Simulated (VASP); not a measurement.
# LiVPO5 (Pnma) in VASP: electric field gradients with LDA+U

Aim: the electric field gradients of LiVPO5 with LDA+U.

All numbers are computed with VASP 6.6.1; they aren't measurements. Logs are shortened: lines on timing, memory, paths and dates and some standing lists are left out, and cuts for length are marked.

## Step 1: The cell of the first run

The structure is orthorhombic, space group Pnma (No. 62). The conventional cell has a = 7.554 Å, b = 6.368 Å, c = 7.294 Å, α = 90.00°, β = 90.00°, γ = 90.00°. Within 2.2 Å of V (site symmetry m) lie 5 O at 1.65 to 2.04 Å. Within 2.0 Å of P (site symmetry m) lie 4 O at 1.53 to 1.56 Å. O (site symmetry m) has 1 V at 1.65 Å and 2 Li at 2.15 Å within 2.2 Å. O (site symmetry m) has 1 P at 1.56 Å and 1 V at 2.04 Å within 2.1 Å. Within 2.2 Å of O (site symmetry 1) lie 1 P at 1.55 Å and 1 V at 1.99 Å and 1 Li at 2.11 Å. Within 2.0 Å of O (site symmetry m) lie 1 P at 1.53 Å and 1 V at 1.90 Å. Li (site symmetry -1) has 6 O at 2.11 to 2.22 Å within 2.8 Å.

## Step 2: Electric field gradients, LDA+U, collinear spin, ferromagnetic start

Contents of INCAR:

```
SYSTEM = LiVPO5
ALGO = Normal
EDIFF = 1E-8
ENCUT = 520
GGA = CA
ISIF = 2
ISMEAR = -1
ISPIN = 2
KPAR = 4
LASPH = .True.
LCHARG = .False.
LDAU = .True.
LDAUJ = 0 0 0 0
LDAUL = 2 -1 -1 -1
LDAUPRINT = 1
LDAUTYPE = 2
LDAUU = 3.25 0 0 0
LEFG = .True.
LMAXMIX = 4
LORBIT = 11
LREAL = Auto
LWAVE = .False.
MAGMOM = 1 1 1 1 0 0 0 0 0 0 0 0 0 0 0 0 0 0 0 0 0 0 0 0 0 0 0 0 0 0 0 0
NBANDS = 128
NELM = 150
PREC = Accurate
SIGMA = 0.02
```

Contents of KPOINTS:

```
k-points
0
Gamma
  3 3 3
  0 0 0
```

Contents of POSCAR:

```
LiVPO5
1.0
    7.5539790000      0.0000000000      0.0000000000
    0.0000000000      6.3679290000      0.0000000000
    0.0000000000      0.0000000000      7.2944220000
V P O Li
4 4 20 4
Direct
    0.8266375334      0.7500000000      0.7175545962
    0.3266375334      0.7500000000      0.7824454038
    0.1733624666      0.2500000000      0.2824454038
    0.6733624666      0.2500000000      0.2175545962
    0.6274719888      0.7500000000      0.1205249827
    0.1274719888      0.7500000000      0.3794750173
    0.3725280112      0.2500000000      0.8794750173
    0.8725280112      0.2500000000      0.6205249827
    0.6163902279      0.7500000000      0.6559648326
    0.1163902279      0.7500000000      0.8440351674
    0.3836097721      0.2500000000      0.3440351674
    0.8836097721      0.2500000000      0.1559648326
    0.7956565557      0.7500000000      0.9954415969
    0.2956565557      0.7500000000      0.5045584031
    0.2043434443      0.2500000000      0.0045584031
    0.7043434443      0.2500000000      0.4954415969
    0.1306031566      0.5555242120      0.2508444469
    0.6306031566      0.9444757880      0.2491555531
    0.8693968434      0.0555242120      0.7491555531
    0.3693968434      0.4444757880      0.7508444469
    0.8693968434      0.4444757880      0.7491555531
    0.3693968434      0.0555242120      0.7508444469
    0.1306031566      0.9444757880      0.2508444469
    0.6306031566      0.5555242120      0.2491555531
    0.9581481335      0.7500000000      0.4948034075
    0.4581481335      0.7500000000      0.0051965925
    0.0418518665      0.2500000000      0.5051965925
    0.5418518665      0.2500000000      0.9948034075
    0.0000000000      0.0000000000      0.0000000000
    0.5000000000      0.5000000000      0.5000000000
    0.0000000000      0.5000000000      0.0000000000
    0.5000000000      0.0000000000      0.5000000000
```

Potentials or basis: VASP PAW LDA potentials, release 64 (V_sv, P, O, Li_sv).

On the command line:

```sh
cat potpaw_LDA.64/V_sv/POTCAR potpaw_LDA.64/P/POTCAR potpaw_LDA.64/O/POTCAR potpaw_LDA.64/Li_sv/POTCAR > POTCAR
mpirun -np 4 vasp_std > vasp.out
```

OUTCAR:

```text
SYSTEM = LiVPO5
   EDIFF = 1E-8
   ENCUT = 520
   GGA = CA
   ISIF = 2
   ISMEAR = -1
   ISPIN = 2
   LASPH = .True.
   LORBIT = 11
   LREAL = Auto
   NELM = 150
   PREC = Accurate

 ion  position               nearest neighbor table
   1  0.827  0.750  0.718-   9 1.65  25 1.90  21 1.99  19 1.99  13 2.04  10 2.38
   2  0.327  0.750  0.782-  10 1.65  26 1.90  22 1.99  20 1.99  14 2.04   9 2.38
   3  0.173  0.250  0.282-  11 1.65  27 1.90  23 1.99  17 1.99  15 2.04  12 2.38
   4  0.673  0.250  0.218-  12 1.65  28 1.90  24 1.99  18 1.99  16 2.04  11 2.38
   5  0.627  0.750  0.121-  26 1.53  24 1.55  18 1.55  13 1.56
   6  0.127  0.750  0.379-  25 1.53  23 1.55  17 1.55  14 1.56
   7  0.373  0.250  0.879-  28 1.53  22 1.55  20 1.55  15 1.56
   8  0.873  0.250  0.621-  27 1.53  21 1.55  19 1.55  16 1.56
   9  0.616  0.750  0.656-   1 1.65  30 2.15  32 2.15   2 2.38
  10  0.116  0.750  0.844-   2 1.65  29 2.15  31 2.15   1 2.38
  11  0.384  0.250  0.344-   3 1.65  30 2.15  32 2.15   4 2.38
  12  0.884  0.250  0.156-   4 1.65  29 2.15  31 2.15   3 2.38
  13  0.796  0.750  0.995-   5 1.56   1 2.04  29 2.22  31 2.22
  14  0.296  0.750  0.505-   6 1.56   2 2.04  30 2.22  32 2.22
  15  0.204  0.250  0.005-   7 1.56   3 2.04  29 2.22  31 2.22
  16  0.704  0.250  0.495-   8 1.56   4 2.04  30 2.22  32 2.22
  17  0.131  0.556  0.251-   6 1.55   3 1.99  31 2.11
  18  0.631  0.944  0.249-   5 1.55   4 1.99  32 2.11
  19  0.869  0.056  0.749-   8 1.55   1 1.99  29 2.11
  20  0.369  0.444  0.751-   7 1.55   2 1.99  30 2.11
  21  0.869  0.444  0.749-   8 1.55   1 1.99  31 2.11
  22  0.369  0.056  0.751-   7 1.55   2 1.99  32 2.11
  23  0.131  0.944  0.251-   6 1.55   3 1.99  29 2.11
  24  0.631  0.556  0.249-   5 1.55   4 1.99  30 2.11
  25  0.958  0.750  0.495-   6 1.53   1 1.90
  26  0.458  0.750  0.005-   5 1.53   2 1.90
  27  0.042  0.250  0.505-   8 1.53   3 1.90
  28  0.542  0.250  0.995-   7 1.53   4 1.90
  29  0.000  0.000  0.000-  19 2.11  23 2.11  10 2.15  12 2.15  13 2.22  15 2.22
  30  0.500  0.500  0.500-  20 2.11  24 2.11   9 2.15  11 2.15  14 2.22  16 2.22
  31  0.000  0.500  0.000-  17 2.11  21 2.11  10 2.15  12 2.15  13 2.22  15 2.22
  32  0.500  0.000  0.500-  18 2.11  22 2.11   9 2.15  11 2.15  14 2.22  16 2.22

  LATTYP: Found a simple orthorhombic cell.
 ALAT       =     6.3679290000
 B/A-ratio  =     1.1454936134
 C/A-ratio  =     1.1862536470

  Lattice vectors:

 A1 = (   0.0000000000,   6.3679290000,   0.0000000000)
 A2 = (   0.0000000000,   0.0000000000,   7.2944220000)
 A3 = (   7.5539790000,   0.0000000000,   0.0000000000)

Analysis of symmetry for initial positions (statically):
=====================================================================
 Subroutine PRICEL returns:
 Original cell was already a primitive cell.

 Routine SETGRP: Setting up the symmetry group for a
 simple orthorhombic supercell.

 Subroutine GETGRP returns: Found  8 space group operations
 (whereof  2 operations were pure point group operations)
 out of a pool of  8 trial point group operations.

The static configuration has the point symmetry S_2 .
 The point group associated with its full space group is D_2h.

Analysis of symmetry for dynamics (positions and initial velocities):
=====================================================================
 Subroutine PRICEL returns:
 Original cell was already a primitive cell.

 Routine SETGRP: Setting up the symmetry group for a
 simple orthorhombic supercell.

 Subroutine GETGRP returns: Found  8 space group operations
 (whereof  2 operations were pure point group operations)
 out of a pool of  8 trial point group operations.

The dynamic configuration has the point symmetry S_2 .
 The point group associated with its full space group is D_2h.

Analysis of structural, dynamic, and magnetic symmetry:
=====================================================================
 Subroutine PRICEL returns:
 Original cell was already a primitive cell.

 Routine SETGRP: Setting up the symmetry group for a
 simple orthorhombic supercell.

 Subroutine GETGRP returns: Found  8 space group operations
 (whereof  2 operations were pure point group operations)
 out of a pool of  8 trial point group operations.

The overall configuration has the point symmetry S_2 .
[... 324 lines left out ...]
  energy without entropy =     -252.02540481  energy(sigma->0) =     -252.02540481

 E-fermi :   3.6243     XC(G=0): -10.6901

 val. band max:        3.1187724694   @ k =   0.0000   0.0000   0.0000
 cond. band min:       4.7166874505   @ k =   0.0000   0.0000   0.0000
 fundamental gap:      1.5979149811
 Fermi energy:         3.6243245390

 spin component 1

 k-point     1 :       0.0000    0.0000    0.0000
  band No.  band energies     occupation
      1     -61.8429      1.00000
      2     -61.8429      1.00000
      3     -61.8422      1.00000
      4     -61.8421      1.00000
      5     -39.8923      1.00000
      6     -39.8922      1.00000
[... 925 lines left out ...]
    113       6.2379      0.00000
    114       6.2926      0.00000
 Fermi energy:         3.6243245390

 spin component 2

 k-point     1 :       0.0000    0.0000    0.0000
  band No.  band energies     occupation
      1     -60.8775      1.00000
      2     -60.8775      1.00000
      3     -60.8766      1.00000
      4     -60.8766      1.00000
      5     -39.8926      1.00000
      6     -39.8924      1.00000
[... 925 lines left out ...]
    113       6.7804      0.00000
    114       6.8289      0.00000
 [bands above 114 left out]

------------------------ aborting loop because EDIFF is reached ----------------------------------------

  FORCE on cell =-STRESS in cart. coord.  units (eV):
  Direction    XX          YY          ZZ          XY          YZ          ZX
  --------------------------------------------------------------------------------------
  -------------------------------------------------------------------------------------
  Total      -13.6995944    -20.1487430    -17.2675250      0.0000000     -0.0000000      0.0000000
  in kB      -62.5537601    -92.0012377    -78.8452992      0.0000000     -0.0000000      0.0000000
  external PRESSURE =     -77.8000990 kB  Pullay stress =       0.0000000 kB

 VOLUME and BASIS-vectors are now :
 -----------------------------------------------------------------------------
  energy-cutoff  :      520.00
  volume of cell :      350.89
      direct lattice vectors                 reciprocal lattice vectors
     7.553979000  0.000000000  0.000000000     0.132380564  0.000000000  0.000000000
     0.000000000  6.367929000  0.000000000     0.000000000  0.157036927  0.000000000
     0.000000000  0.000000000  7.294422000     0.000000000  0.000000000  0.137091054

 POSITION                                       TOTAL-FORCE (eV/Angst)
 -----------------------------------------------------------------------------------
      6.24440      4.77595      5.23415         0.962914      0.000000      0.411740
      2.46741      4.77595      5.70749         0.962914      0.000000     -0.411740
      1.30958      1.59198      2.06028        -0.962914      0.000000     -0.411740
      5.08657      1.59198      1.58694        -0.962914      0.000000      0.411740
      4.73991      4.77595      0.87916        -0.037569     -0.000000      0.122274
      0.96292      4.77595      2.76805        -0.037569     -0.000000     -0.122274
[... 24 lines left out ...]
      0.00000      3.18396      0.00000        -0.000000      0.000000      0.000000
      3.77699      0.00000      3.64721        -0.000000      0.000000      0.000000
 -----------------------------------------------------------------------------------
    total drift:                               -0.000000      0.000000      0.000000

  FREE ENERGIE OF THE ION-ELECTRON SYSTEM (eV)
  ---------------------------------------------------
  free  energy   TOTEN  =      -252.0254048117 eV

  energy  without entropy=     -252.0254048117  energy(sigma->0) =     -252.02540481

 Electric field gradients (V/A^2)
---------------------------------------------------------------------
 ion       V_xx      V_yy      V_zz      V_xy      V_xz      V_yz
---------------------------------------------------------------------
   1      37.654   -26.511   -11.144    -0.000    29.795     0.000
   2      37.654   -26.511   -11.144     0.000   -29.795    -0.000
   3      37.654   -26.511   -11.144     0.000    29.795     0.000
   4      37.654   -26.511   -11.144     0.000   -29.795     0.000
   5       4.479    -4.736     0.257     0.000    -4.878    -0.000
   6       4.479    -4.736     0.257     0.000     4.878     0.000
[... 24 lines left out ...]
  31      -0.008     0.168    -0.160    -0.263    -0.216    -0.451
  32      -0.008     0.168    -0.160     0.263     0.216    -0.451
---------------------------------------------------------------------

 Electric field gradients after diagonalization (V/A^2)
 (convention: |V_zz| > |V_xx| > |V_yy|)
----------------------------------------------------------------------
 ion       V_xx      V_yy      V_zz     asymmetry (V_yy - V_xx)/ V_zz
----------------------------------------------------------------------
   1     -26.511   -25.255    51.766       0.024
   2     -26.511   -25.255    51.766       0.024
   3     -26.511   -25.255    51.766       0.024
   4     -26.511   -25.255    51.766       0.024
   5      -4.736    -2.947     7.683       0.233
   6      -4.736    -2.947     7.683       0.233
[... 24 lines left out ...]
  31       0.504     0.142    -0.646       0.562
  32       0.504     0.142    -0.646       0.562
----------------------------------------------------------------------

           NMR quadrupolar parameters

 Cq : quadrupolar parameter    Cq=e*Q*V_zz/h
 eta: asymmetry parameters     (V_yy - V_xx)/ V_zz
 Q  : nuclear electric quadrupole moment in mb (millibarn)
----------------------------------------------------------------------
 ion       Cq(MHz)       eta       Q (mb)
----------------------------------------------------------------------
   1       0.125       0.024       1.000
   2       0.125       0.024       1.000
   3       0.125       0.024       1.000
   4       0.125       0.024       1.000
   5       0.019       0.233       1.000
   6       0.019       0.233       1.000
[... 24 lines left out ...]
  31      -0.002       0.562       1.000
  32      -0.002       0.562       1.000
----------------------------------------------------------------------

 total charge

# of ion       s       p       d       tot
------------------------------------------
    1        2.294   6.321   2.959  11.574
    2        2.294   6.321   2.959  11.574
    3        2.294   6.321   2.959  11.574
    4        2.294   6.321   2.959  11.574
    5        0.906   1.499   0.000   2.405
    6        0.906   1.499   0.000   2.405
[... 24 lines left out ...]
   31        2.009   0.053   0.000   2.062
   32        2.009   0.053   0.000   2.062
--------------------------------------------------
tot         51.916 102.626  11.836 166.378

 magnetization (x)

# of ion       s       p       d       tot
------------------------------------------
    1        0.005   0.004   1.000   1.009
    2        0.005   0.004   1.000   1.009
    3        0.005   0.004   1.000   1.009
    4        0.005   0.004   1.000   1.009
    5        0.002   0.003   0.000   0.005
    6        0.002   0.003   0.000   0.005
[... 24 lines left out ...]
   31        0.000  -0.000   0.000  -0.000
   32        0.000  -0.000   0.000  -0.000
--------------------------------------------------
tot          0.016  -0.209   3.999   3.806
```

Run time: 6.4 min. Hardware: 4 MPI ranks of AMD EPYC 7R13 (Zen 3), shared host; peak memory 0.61 GiB.

What came out:

```
Free energy                                           : -252.0254 eV
Largest force                                         : 1.047 eV/Å
Band gap on the k mesh                                : 1.60 eV
Net moment                                            : 4.00 μB per cell
Site moments                                          : V +1.01; P +0.01; O -0.07, +0.00, -0.00, +0.01 (each value once); Li -0.00 μB
Largest electric field gradient by atom               : V +51.8; P +7.7; O +9.9, +96.2, +95.4, +99.8 (each value once); Li -0.6 V/Å²
Valence electrons inside the program's atomic spheres : V 11.57; P 2.40; O 5.01, 5.12, 5.13, 5.15 (each value once); Li 2.06
```

Forces on the atoms (eV/Å):
```
V    0.963  0.000  0.412
V    0.963  0.000 -0.412
V   -0.963  0.000 -0.412
V   -0.963  0.000  0.412
P   -0.038  0.000  0.122
P   -0.038  0.000 -0.122
P    0.038  0.000 -0.122
P    0.038  0.000  0.122
O   -0.902  0.000 -0.216
O   -0.902  0.000  0.216
O    0.902  0.000  0.216
O    0.902  0.000 -0.216
O   -0.316  0.000  0.109
O   -0.316  0.000 -0.109
O    0.316  0.000 -0.109
O    0.316  0.000  0.109
O    0.003  0.220  0.265
O    0.003 -0.220 -0.265
O   -0.003  0.220 -0.265
O   -0.003 -0.220  0.265
O   -0.003 -0.220 -0.265
O   -0.003  0.220  0.265
O    0.003 -0.220  0.265
O    0.003  0.220 -0.265
O    0.382  0.000 -0.186
O    0.382  0.000  0.186
O   -0.382  0.000  0.186
O   -0.382  0.000 -0.186
Li   0.000  0.000  0.000
Li   0.000  0.000  0.000
Li   0.000  0.000  0.000
Li   0.000  0.000  0.000
```

Electric field gradients, principal values (V/Å²):
```tsv
atom	least	middle	greatest (by size)
1 V	-25.255	-26.511	51.766
2 V	-25.255	-26.511	51.766
3 V	-25.255	-26.511	51.766
4 V	-25.255	-26.511	51.766
5 P	-2.947	-4.736	7.683
6 P	-2.947	-4.736	7.683
7 P	-2.947	-4.736	7.683
8 P	-2.947	-4.736	7.683
9 O	-4.283	-5.592	9.875
10 O	-4.283	-5.592	9.875
11 O	-4.283	-5.592	9.875
12 O	-4.283	-5.592	9.875
13 O	-31.521	-64.677	96.198
14 O	-31.521	-64.677	96.198
15 O	-31.521	-64.677	96.198
16 O	-31.521	-64.677	96.198
17 O	-30.591	-64.804	95.395
18 O	-30.591	-64.804	95.395
19 O	-30.591	-64.804	95.395
20 O	-30.591	-64.804	95.395
21 O	-30.591	-64.804	95.395
22 O	-30.591	-64.804	95.395
23 O	-30.591	-64.804	95.395
24 O	-30.591	-64.804	95.395
25 O	-35.244	-64.589	99.832
26 O	-35.244	-64.589	99.832
27 O	-35.244	-64.589	99.832
28 O	-35.244	-64.589	99.832
29 Li	0.142	0.504	-0.646
30 Li	0.142	0.504	-0.646
31 Li	0.142	0.504	-0.646
32 Li	0.142	0.504	-0.646
```

Eigenvalues of the final occupation matrices:
| site | spin | trace | eigenvalues |
| --- | --- | --- | --- |
| site 1 d | 1 | 2.00 | 0.21 0.21 0.25 0.39 0.93 |
| site 1 d | 2 | 1.00 | 0.07 0.17 0.18 0.22 0.36 |
| site 2 d | 1 | 2.00 | 0.21 0.21 0.25 0.39 0.93 |
| site 2 d | 2 | 1.00 | 0.07 0.17 0.18 0.22 0.36 |
| site 3 d | 1 | 2.00 | 0.21 0.21 0.25 0.39 0.93 |
| site 3 d | 2 | 1.00 | 0.07 0.17 0.18 0.22 0.36 |
| site 4 d | 1 | 2.00 | 0.21 0.21 0.25 0.39 0.93 |
| site 4 d | 2 | 1.00 | 0.07 0.17 0.18 0.22 0.36 |

Caveat: the cutoff is under 1.25 times the usual one of these potentials, so pressure, stress and relaxed cells hold a basis-set (Pulay) error; without QUAD_EFG the Cq values of the log hold for a quadrupole moment of 1 mb, not for the nuclei; an odd mesh through Γ misses points on the zone boundary, where band edges can lie; forces of over 1 eV/Å act on the atoms, so gaps and moduli don't describe the material at rest.
